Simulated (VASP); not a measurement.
# Adsorption of C2H2 on the (0 0 1) face of PtSe2, part 3 of 6

Wanted: the adsorption energy and geometry of C2H2 on the (0 0 1) face of PtSe2. The molecule starts over a hollow site, flat. The start is a cell from a database of measured crystal structures.

VASP 6.6.1, plane waves and PAW; the level of theory is named at each step.

So far. Step 2 (Relaxing the slab): The run ended after 5 ionic steps, 0.010 eV below its first step, once the forces on the free atoms met EDIFFG = -0.03. Step 3 (Potential and states of the slab): The vacuum level lies 5.75 eV above the highest filled level at the upper face; both faces agree, as the slab has next to no dipole.

The database entry behind the starting cell has ideal inner coordinates that were not refined, so it need not match the best structure at ambient conditions.

**4. The free molecule**

This step: PBEsol; plane waves and PAW (C, H) (VASP 6.6.1).

System of this step: HC (C2H2). The cell holds 4 atoms: 2 C and 2 H. Cell: a = 14.000 Å, b = 14.500 Å, c = 12.000 Å, α = 90.0°, β = 90.0°, γ = 90.0°. Vacuum lies along a, b and c.

The adsorption energy needs the molecule on its own, relaxed in a large box with the same cutoff and functional.

Input file INCAR:

```
SYSTEM = HC
PREC = Normal
ENCUT = 400
EDIFF = 1E-05
NELM = 120
ISMEAR = 0
SIGMA = 0.01
LREAL = Auto
ALGO = Fast
GGA = PS
NBANDS = 11
LORBIT = 11
LWAVE = .FALSE.
LCHARG = .FALSE.
NCORE = 4
LASPH = .TRUE.
IBRION = 2
NSW = 40
ISIF = 2
EDIFFG = -0.03
POTIM = 0.4
MAXMIX = 40
ISYM = 0
```

Input file POSCAR:

```
HC
1.0
   14.0000000000      0.0000000000      0.0000000000
    0.0000000000     14.5000000000      0.0000000000
    0.0000000000      0.0000000000     12.0000000000
C H
2 2
Direct
    0.4688313900      0.5286680300      0.5000000000
    0.5311686100      0.4713319700      0.5000000000
    0.4140893400      0.5790151500      0.5000000000
    0.5859106600      0.4209848500      0.5000000000
```

Input file KPOINTS:

```
Automatic mesh
0
Gamma
1 1 1
0 0 0
```

Potentials, in the order of the species: C and H (PBE family, release 64).

Run with:

```bash
$ mpirun -np 4 vasp_gam
```

The log of the run:

```text
[banner, memory and clock lines left out]
running    4 mpi-ranks, on    1 nodes
 distrk:  each k-point on    4 cores,    1 groups
 distr:  one band on    4 cores,    1 groups

 POSCAR found type information on POSCAR C H
 POSCAR found :  2 types and       4 ions
|                                                                             |
|               ----> ADVICE to this user running VASP <----                  |
|                                                                             |
|     You have a (more or less) 'small supercell' and for smaller cells       |
|     it is recommended to use the reciprocal-space projection scheme!        |
|     The real-space optimization is not efficient for small cells and it     |
|     is also less accurate ...                                               |
|     Therefore, set LREAL=.FALSE. in the INCAR file.                         |
|                                                                             |

 [... a notice as in an earlier step ...]

 LDA part: xc-table for (Slater+PW92), standard interpolation
 POSCAR, INCAR and KPOINTS ok, starting setup
 FFT: planning ... GRIDC
 FFT: planning ... GRID_SOFT
 FFT: planning ... GRID
 WAVECAR not read
 entering main loop
       N       E                     dE             d eps       ncg     rms          rms(c)
DAV:   1     0.819331185339E+02    0.81933E+02   -0.18375E+03    30   0.355E+02
DAV:   2     0.482242706455E+01   -0.77111E+02   -0.76959E+02    44   0.722E+01
DAV:   3    -0.246246442668E+02   -0.29447E+02   -0.29421E+02    36   0.657E+01
DAV:   4    -0.267652601603E+02   -0.21406E+01   -0.21405E+01    33   0.186E+01
DAV:   5    -0.267760862840E+02   -0.10826E-01   -0.10824E-01    28   0.132E+00    0.921E+00
RMM:   6    -0.238316221145E+02    0.29445E+01   -0.40236E+00    22   0.108E+01    0.473E+00
RMM:   7    -0.232669724441E+02    0.56465E+00   -0.42424E+00    22   0.106E+01    0.201E+00
RMM:   8    -0.233252025551E+02   -0.58230E-01   -0.10429E+00    22   0.553E+00    0.141E+00
RMM:   9    -0.232164335875E+02    0.10877E+00   -0.15424E-01    22   0.235E+00    0.519E-01
RMM:  10    -0.232144847443E+02    0.19488E-02   -0.10445E-01    22   0.168E+00    0.104E-01
RMM:  11    -0.232171238125E+02   -0.26391E-02   -0.15082E-02    22   0.753E-01    0.766E-02
RMM:  12    -0.232240640559E+02   -0.69402E-02   -0.28947E-02    22   0.780E-01    0.243E-01
RMM:  13    -0.232259538854E+02   -0.18898E-02   -0.69753E-03    22   0.440E-01    0.932E-02
RMM:  14    -0.232271456389E+02   -0.11918E-02   -0.41107E-03    22   0.331E-01    0.235E-02
RMM:  15    -0.232296032392E+02   -0.24576E-02   -0.52373E-04    22   0.135E-01    0.298E-02
RMM:  16    -0.232305462677E+02   -0.94303E-03   -0.82103E-04    22   0.130E-01    0.242E-02
RMM:  17    -0.232308399008E+02   -0.29363E-03   -0.11060E-04    21   0.647E-02    0.337E-02
RMM:  18    -0.232309585263E+02   -0.11863E-03   -0.22299E-04    22   0.657E-02    0.300E-03
RMM:  19    -0.232310103319E+02   -0.51806E-04   -0.73470E-05    22   0.412E-02    0.966E-03
RMM:  20    -0.232310234570E+02   -0.13125E-04   -0.66625E-06    17   0.145E-02    0.517E-03
RMM:  21    -0.232310315474E+02   -0.80903E-05   -0.47363E-06    17   0.109E-02
   1 F= -.23231032E+02 E0= -.23231032E+02  d E =-.232310E+02
 curvature:   0.00 expect dE= 0.000E+00 dE for cont linesearch  0.000E+00
 trial: gam= 0.00000 g(F)=  0.477E-01 g(S)=  0.000E+00 ort = 0.000E+00 (trialstep = 0.100E+01)
 search vector abs. value=  0.477E-01
 bond charge predicted
       N       E                     dE             d eps       ncg     rms          rms(c)
DAV:   1    -0.231479719403E+02    0.83052E-01   -0.31179E+00    36   0.135E+01    0.700E-01
RMM:   2    -0.231368474569E+02    0.11124E-01   -0.10533E-01    22   0.199E+00    0.797E-01
RMM:   3    -0.231340613366E+02    0.27861E-02   -0.16192E-02    22   0.104E+00    0.217E-01
RMM:   4    -0.231369508943E+02   -0.28896E-02   -0.67729E-03    22   0.507E-01    0.129E-01
RMM:   5    -0.231366358176E+02    0.31508E-03   -0.37563E-03    22   0.343E-01    0.377E-02
RMM:   6    -0.231371346674E+02   -0.49885E-03   -0.92809E-04    22   0.192E-01    0.455E-02
RMM:   7    -0.231372458552E+02   -0.11119E-03   -0.25658E-04    24   0.988E-02    0.567E-02
RMM:   8    -0.231372334050E+02    0.12450E-04   -0.88495E-04    22   0.140E-01    0.106E-02
RMM:   9    -0.231372549126E+02   -0.21508E-04   -0.92496E-05    21   0.659E-02    0.127E-02
RMM:  10    -0.231372679499E+02   -0.13037E-04   -0.30552E-05    20   0.283E-02    0.144E-02
RMM:  11    -0.231372774651E+02   -0.95152E-05   -0.12488E-05    17   0.182E-02
   2 F= -.23137277E+02 E0= -.23137277E+02  d E =0.937541E-01
[...]
3 F= -.23235065E+02 E0= -.23235065E+02  d E =-.403372E-02
[...]
4 F= -.23237996E+02 E0= -.23237996E+02  d E =-.293040E-02
[...]
5 F= -.23241351E+02 E0= -.23241351E+02  d E =-.628526E-02
 curvature:  -0.38 expect dE=-0.301E-04 dE for cont linesearch -0.192E-06
 ZBRENT: interpolating
 opt :   0.4678  next Energy=   -23.241351 (dE=-0.629E-02)
 bond charge predicted
       N       E                     dE             d eps       ncg     rms          rms(c)
DAV:   1    -0.232413493300E+02   -0.48644E-05   -0.69240E-05    22   0.669E-02    0.278E-03
RMM:   2    -0.232413504182E+02   -0.10882E-05   -0.20520E-06    17   0.945E-03
   6 F= -.23241350E+02 E0= -.23241350E+02  d E =-.628515E-02
 curvature:  -0.37 expect dE=-0.125E-04 dE for cont linesearch -0.374E-05
 trial: gam= 0.00349 g(F)=  0.338E-04 g(S)=  0.000E+00 ort = 0.646E-03 (trialstep = 0.760E+00)
 search vector abs. value=  0.388E-04
 reached required accuracy - stopping structural energy minimisation
```

Elapsed: 26 s, on 4 MPI ranks of Intel Xeon 6975P-C (Granite Rapids), shared host; peak memory 1.1 GiB.

Parts of OUTCAR (step 4):

```text
 Found      1 irreducible k-points:

   k-points           NKPTS =      1   k-points in BZ     NKDIM =      1   number of bands    NBANDS=     11

   dimension x,y,z NGX =    70 NGY =   72 NGZ =   60
   dimension x,y,z NGXF=   140 NGYF=  144 NGZF=  120

   ENCUT  =  400.0 eV  29.40 Ry    5.42 a.u.  22.83 23.65 19.57*2*pi/ulx,y,z

   NELECT =      10.0000    total number of electrons

 E-fermi :  -7.0107

 k-point     1 :       0.0000    0.0000    0.0000
  band No.  band energies     occupation
      1     -18.4394      2.00000
      2     -13.8209      2.00000
      3     -11.9739      2.00000
      4      -7.1001      2.00000
      5      -7.0998      2.00000
      6      -0.3463      0.00000
      7      -0.3381      0.00000
      8      -0.2209      0.00000
      9       0.2033      0.00000
     10       0.5328      0.00000
    ...

  Total       -0.3742807     -0.3844388     -0.4370077     -0.0605566     -0.0000015      0.0000005
  in kB       -0.2461675     -0.2528486     -0.2874236     -0.0398286     -0.0000010      0.0000004
  external PRESSURE =      -0.2621466 kB  Pullay stress =       0.0000000 kB

  energy-cutoff  :      400.00
  volume of cell :     2436.00
      direct lattice vectors                 reciprocal lattice vectors
    14.000000000  0.000000000  0.000000000     0.071428571  0.000000000  0.000000000
     0.000000000 14.500000000  0.000000000     0.000000000  0.068965517  0.000000000
     0.000000000  0.000000000 12.000000000     0.000000000  0.000000000  0.083333333

 POSITION                                       TOTAL-FORCE (eV/Angst)
 -----------------------------------------------------------------------------------
      6.56297      7.66633      6.00000         0.010166     -0.008545      0.000003
      7.43703      6.83367      6.00000        -0.010227      0.008599      0.000002
      5.78513      8.40726      6.00000        -0.011309      0.011470     -0.000002
      8.21486      6.09274      6.00000         0.011371     -0.011524     -0.000002
 -----------------------------------------------------------------------------------
    total drift:                               -0.000015     -0.000008      0.000015

  FREE ENERGIE OF THE ION-ELECTRON SYSTEM (eV)
  ---------------------------------------------------
  free  energy   TOTEN  =       -23.2413504182 eV

  energy  without entropy=      -23.2413504182  energy(sigma->0) =      -23.24135042

 total charge
# of ion       s       p       d       tot
------------------------------------------
    1        0.904   1.745   0.000   2.649
    2        0.904   1.745   0.000   2.649
    3        0.614   0.049   0.000   0.664
    4        0.614   0.049   0.000   0.664
--------------------------------------------------
tot          3.037   3.590   0.000   6.627

[... 1 part as in an earlier step ...]

[... 3 further parts left out ...]
```

CONTCAR:

```
HC
   1.00000000000000
    14.0000000000000000    0.0000000000000000    0.0000000000000000
     0.0000000000000000   14.5000000000000000    0.0000000000000000
     0.0000000000000000    0.0000000000000000   12.0000000000000000
  C               H
     2     2
Direct
     0.4687833177059651    0.5287125157214696    0.5000000102226392
     0.5312167256567478    0.4712874347091380    0.5000000157547594
     0.4132239030160399    0.5798107662572455    0.4999999887338138
     0.5867760536212470    0.4201892833121539    0.4999999852887875
```

Relaxation path:

| step | energy less that of the first step (eV) | largest force (eV/Å) |
| --- | --- | --- |
| 1 | 0.0000 | 0.6363 |
| 2 | 0.0938 | 5.2814 |
| 3 | -0.0040 | 0.4747 |
| 4 | -0.0070 | 0.3658 |
| 5 | -0.0103 | 0.0312 |
| 6 | -0.0103 | 0.0162 |

The atoms that moved most (Å):

| atom | dx | dy | dz | length |
| --- | --- | --- | --- | --- |
| H3 | -0.012 | 0.012 | 0.000 | 0.017 |
| H4 | 0.012 | -0.012 | 0.000 | 0.017 |

The relaxed structure:

```cif
data_structure
_symmetry_space_group_name_H-M 'P 1'
_symmetry_Int_Tables_number 1
_cell_length_a 14.0000
_cell_length_b 14.5000
_cell_length_c 12.0000
_cell_angle_alpha 90.000
_cell_angle_beta 90.000
_cell_angle_gamma 90.000
_cell_volume 2436.00
loop_
_atom_site_label
_atom_site_type_symbol
_atom_site_fract_x
_atom_site_fract_y
_atom_site_fract_z
_atom_site_occupancy
C1 C 0.46878 0.52871 0.50000 1
C2 C 0.53122 0.47129 0.50000 1
H3 H 0.41322 0.57981 0.50000 1
H4 H 0.58678 0.42019 0.50000 1
```

This step gave:

* electronic cycles: 54
* electrons: 10
* free energy (TOTEN): -23.24 eV
* gap between the highest filled and lowest empty level: 6.753 eV

The run ended after 6 ionic steps, 0.010 eV below its first step, once the forces on the free atoms met EDIFFG = -0.03.

Energy at zero smearing: -23.24135 eV.

**5. The molecule on the surface**

This step: PBEsol; plane waves and PAW (Se, Pt, C, H) (VASP 6.6.1).

System of this step: HPt2CSe4. The cell holds 16 atoms: 8 Se, 4 Pt, 2 C and 2 H. Its edges and angles: a = 7.448 Å, b = 7.448 Å, c = 20.531 Å, α = 90.0°, β = 90.0°, γ = 120.0°. It derives from PtSe2. C2H2 (flat) over a hollow site of the (0 0 1) slab of PtSe2, cut from the database cell. Vacuum lies along c.

The molecule is set on the slab as cut, not on the relaxed one, and relaxes with the free layers. ISYM = 0 lifts the symmetry, but a start on a mirror plane can still stay on it.

Input file INCAR:

```
SYSTEM = HPt2CSe4
PREC = Normal
ENCUT = 400
EDIFF = 1E-05
NELM = 120
ISMEAR = 0
SIGMA = 0.05
LREAL = Auto
ALGO = Fast
GGA = PS
NBANDS = 65
LASPH = .TRUE.
LORBIT = 11
LWAVE = .FALSE.
LCHARG = .FALSE.
NCORE = 4
IBRION = 2
NSW = 70
ISIF = 2
EDIFFG = -0.05
POTIM = 0.4
MAXMIX = 40
IDIPOL = 3
LDIPOL = .TRUE.
DIPOL = 0.5 0.5 0.492
ISYM = 0
```

Input file POSCAR:

```
HPt2CSe4
1.0
    7.4480012092      0.0000000000      0.0000000000
   -3.7240006046      6.4501582546      0.0000000000
    0.0000000000      0.0000000000     20.5310000000
Se Pt C H
8 4 2 2
Selective dynamics
Direct
    0.3333333300      0.1666666700      0.3920900100  F F F
    0.3333333300      0.6666666700      0.3920900100  F F F
    0.8333333300      0.1666666700      0.3920900100  F F F
    0.8333333300      0.6666666700      0.3920900100  F F F
    0.1666666700      0.3333333300      0.5153670100  T T T
    0.1666666700      0.8333333300      0.5153670100  T T T
    0.6666666700      0.3333333300      0.5153670100  T T T
    0.6666666700      0.8333333300      0.5153670100  T T T
    0.0000000000      0.0000000000      0.4537285100  T T T
    0.0000000000      0.5000000000      0.4537285100  T T T
    0.5000000000      0.0000000000      0.4537285100  T T T
    0.5000000000      0.5000000000      0.4537285100  T T T
    0.8333333300      0.6666666700      0.6079099900  T T T
    0.8860626100      0.5377748200      0.6079099900  T T T
    0.7870251100      0.7798473500      0.6079099900  T T T
    0.9323708400      0.4245941400      0.6079099900  T T T
```

Input file KPOINTS:

```
Automatic mesh
0
Gamma
3 3 1
0 0 0
```

The projector-augmented-wave data sets are Se, Pt, C and H (PBE family, release 64).

Run with:

```bash
$ mpirun -np 4 vasp_std
```

The log of the run:

```text
[banner, memory and clock lines left out]
running    4 mpi-ranks, on    1 nodes
[...]
[... a notice as in an earlier step ...]

 LDA part: xc-table for (Slater+PW92), standard interpolation
 POSCAR, INCAR and KPOINTS ok, starting setup
[...]
entering main loop
       N       E                     dE             d eps       ncg     rms          rms(c)
DAV:   1     0.713968277997E+03    0.71397E+03   -0.29796E+04   650   0.929E+02
DAV:   2     0.896364068112E+01   -0.70500E+03   -0.67020E+03   979   0.208E+02
DAV:   3    -0.897475995670E+02   -0.98711E+02   -0.97376E+02   780   0.851E+01
DAV:   4    -0.927198617813E+02   -0.29723E+01   -0.29505E+01   796   0.169E+01
[...]
RMM:  22    -0.853905947174E+02   -0.14764E-04   -0.12560E-06   251   0.294E-03    0.525E-04
RMM:  23    -0.853906091723E+02   -0.14455E-04   -0.88782E-07   224   0.274E-03    0.481E-04
RMM:  24    -0.853906139573E+02   -0.47851E-05   -0.36308E-07   189   0.245E-03
   1 F= -.85390614E+02 E0= -.85390614E+02  d E =-.853906E+02
[... from here on, the cycles between the ionic steps are left out ...]
   2 F= -.85584040E+02 E0= -.85584040E+02  d E =-.193426E+00
   6 F= -.85730385E+02 E0= -.85730385E+02  d E =-.710718E-01
  11 F= -.85860174E+02 E0= -.85860174E+02  d E =-.675806E-01
  16 F= -.85985397E+02 E0= -.85985397E+02  d E =-.125223E+00
  21 F= -.86119460E+02 E0= -.86119460E+02  d E =-.184822E-01
  26 F= -.86171951E+02 E0= -.86171951E+02  d E =-.357008E-01
  31 F= -.86243864E+02 E0= -.86243864E+02  d E =-.404583E-01
  36 F= -.86307692E+02 E0= -.86307692E+02  d E =-.731318E-02
  41 F= -.86334280E+02 E0= -.86334280E+02  d E =-.869416E-02
  46 F= -.86341694E+02 E0= -.86341694E+02  d E =-.489014E-02
  51 F= -.86345572E+02 E0= -.86345572E+02  d E =-.279209E-03
  56 F= -.86346667E+02 E0= -.86346667E+02  d E =-.514284E-03
  61 F= -.86348188E+02 E0= -.86348188E+02  d E =-.375085E-03
  66 F= -.86349466E+02 E0= -.86349466E+02  d E =-.385135E-03
  69 F= -.86350607E+02 E0= -.86350607E+02  d E =-.110528E-02
  70 F= -.86351218E+02 E0= -.86351218E+02  d E =-.171656E-02
[...]
```

The job ended after 12 min (4 MPI ranks; peak memory 0.88 GiB).

From OUTCAR (step 5):

```text
 dipolmoment           0.000000      0.000000     -0.042435 electrons x Angstroem

 k-point     1 :       0.0000    0.0000    0.0000
  band No.  band energies     occupation
    ...
     45      -4.0349      2.00000
     46      -3.8768      2.00000
     47      -3.2083      2.00000
     48      -2.8022      2.00000
     49      -2.8010      2.00000
     50      -0.3404      0.00000
     51      -0.3295      0.00000
     52      -0.2637      0.00000
     53       0.0461      0.00000
     54       0.0522      0.00000
    ...

  Total       -1.1756554     -1.0391996      0.4498337     -0.0403514      0.1013516     -0.0967647
  in kB       -1.9097232     -1.6880657      0.7307054     -0.0655463      0.1646345     -0.1571836
  external PRESSURE =      -0.9556945 kB  Pullay stress =       0.0000000 kB

 POSITION                                       TOTAL-FORCE (eV/Angst)
 -----------------------------------------------------------------------------------
      1.86200      1.07503      8.05000        -0.037875      0.029911     -0.064635
     -0.00000      4.30011      8.05000        -0.000857     -0.101119     -0.103225
      5.58600      1.07503      8.05000         0.075495      0.048026     -0.125281
      3.72400      4.30011      8.05000        -0.002972     -0.011108      0.007173
     -0.00350      2.14869     10.60829         0.007561      0.003959      0.000181
     -1.84899      5.38293     10.60472         0.004915     -0.001175     -0.005752
      3.72352      2.13267     10.60180         0.001609      0.006157      0.018635
      1.85600      5.38116     10.60430        -0.013084     -0.005351     -0.009173
     -3.72223      6.44961      9.32825        -0.002527     -0.009372      0.023201
      5.58489      3.22473      9.32884        -0.007918      0.013077      0.021236
     -0.00013      6.44978      9.31338        -0.008059      0.008308      0.038845
      1.86320      3.22392      9.33116        -0.006272      0.009124      0.021999
      3.81539      4.40854     13.51418         0.046437     -0.042803      0.066820
      4.72941      3.62156     13.45521         0.122321     -0.092440      0.056498
      3.00135      5.10335     13.54528        -0.131147      0.101062      0.033728
      5.55315      2.92947     13.40060        -0.047626      0.043743      0.019750
 -----------------------------------------------------------------------------------
    total drift:                               -0.013273      0.007909     -0.158465

  FREE ENERGIE OF THE ION-ELECTRON SYSTEM (eV)
  ---------------------------------------------------
  free  energy   TOTEN  =       -86.3512178673 eV

  energy  without entropy=      -86.3512178673  energy(sigma->0) =      -86.35121787

 vacuum level on the upper side and lower side of the slab         2.749         2.906

[... 3 parts as in an earlier step ...]

[... 12 further parts left out ...]
[key lines of the parts left out:]
E-fermi :  -2.4565
```

The steps of the relaxation (22 of 70):

| step | energy less that of the first step (eV) | largest force (eV/Å) |
| --- | --- | --- |
| 1 | 0.0000 | 1.4249 |
| 4 | -0.1821 | 5.4196 |
| 8 | -0.4018 | 0.6852 |
| 11 | -0.4696 | 3.1619 |
| 14 | -0.5173 | 2.3936 |
| 17 | -0.6046 | 0.8557 |
| 21 | -0.7288 | 1.3428 |
| 24 | -0.7775 | 0.6851 |
| 27 | -0.7942 | 0.6403 |
| 31 | -0.8533 | 1.5051 |
| 34 | -0.9089 | 0.5329 |
| 37 | -0.9282 | 0.7936 |
| 40 | -0.9391 | 0.6951 |
| 44 | -0.9481 | 0.3665 |
| 47 | -0.9520 | 0.1767 |
| 50 | -0.9547 | 0.3107 |
| 54 | -0.9557 | 0.1166 |
| 57 | -0.9563 | 0.1438 |
| 60 | -0.9572 | 0.1897 |
| 63 | -0.9581 | 0.2230 |
| 67 | -0.9589 | 0.2193 |
| 70 | -0.9606 | 0.1690 |

The atoms that moved most (Å):

| atom | dx | dy | dz | length |
| --- | --- | --- | --- | --- |
| H15 | 0.044 | 0.073 | 1.064 | 1.068 |
| C13 | 0.091 | 0.108 | 1.033 | 1.043 |
| C14 | 0.133 | 0.153 | 0.974 | 0.995 |
| H16 | 0.190 | 0.191 | 0.920 | 0.958 |
| Se6 | 0.013 | 0.008 | 0.024 | 0.028 |
| Se5 | -0.004 | -0.001 | 0.027 | 0.028 |
| Se7 | 0.000 | -0.017 | 0.021 | 0.027 |
| Se8 | -0.006 | 0.006 | 0.023 | 0.025 |

The relaxed structure:

```cif
data_structure
_symmetry_space_group_name_H-M 'P 1'
_symmetry_Int_Tables_number 1
_cell_length_a 7.4480
_cell_length_b 7.4480
_cell_length_c 20.5310
_cell_angle_alpha 90.000
_cell_angle_beta 90.000
_cell_angle_gamma 120.000
_cell_volume 986.33
loop_
_atom_site_label
_atom_site_type_symbol
_atom_site_fract_x
_atom_site_fract_y
_atom_site_fract_z
_atom_site_occupancy
Se1 Se 0.33333 0.16667 0.39209 1
Se2 Se 0.33333 0.66667 0.39209 1
Se3 Se 0.83333 0.16667 0.39209 1
Se4 Se 0.83333 0.66667 0.39209 1
Se5 Se 0.16609 0.33312 0.51670 1
Se6 Se 0.16902 0.83454 0.51652 1
Se7 Se 0.66525 0.33064 0.51638 1
Se8 Se 0.66633 0.83427 0.51650 1
Pt9 Pt 0.00019 0.99991 0.45435 1
Pt10 Pt 0.99982 0.49995 0.45438 1
Pt11 Pt 0.49995 0.99994 0.45363 1
Pt12 Pt 0.50007 0.49982 0.45449 1
C13 C 0.85401 0.68348 0.65823 1
C14 C 0.91573 0.56147 0.65536 1
H15 H 0.79857 0.79120 0.65975 1
H16 H 0.97267 0.45417 0.65270 1
```

The run used up its steps with a largest force of 0.17 eV/Å at its last finished step, so it is continued.

[end of part 3 of 6]

[Lines on the potential files, build, host, timing and source positions are cut from VASP's logs without a mark.]

[Logs are printed without paths, hosts, clocks, repeated set-up lines and the standing remarks that a program may print on its own settings, such as how far it seeks lower states.]

[Hosts, paths, dates, database ids (printed as entryN), source tags and the programs' standing remarks are cut or masked in the printed files.]

[Runs that stopped without an error message from VASP are left out.]

[In band tables of VASP the shares of atoms and orbitals are scaled to a sum of 1 inside the atoms' spheres.]
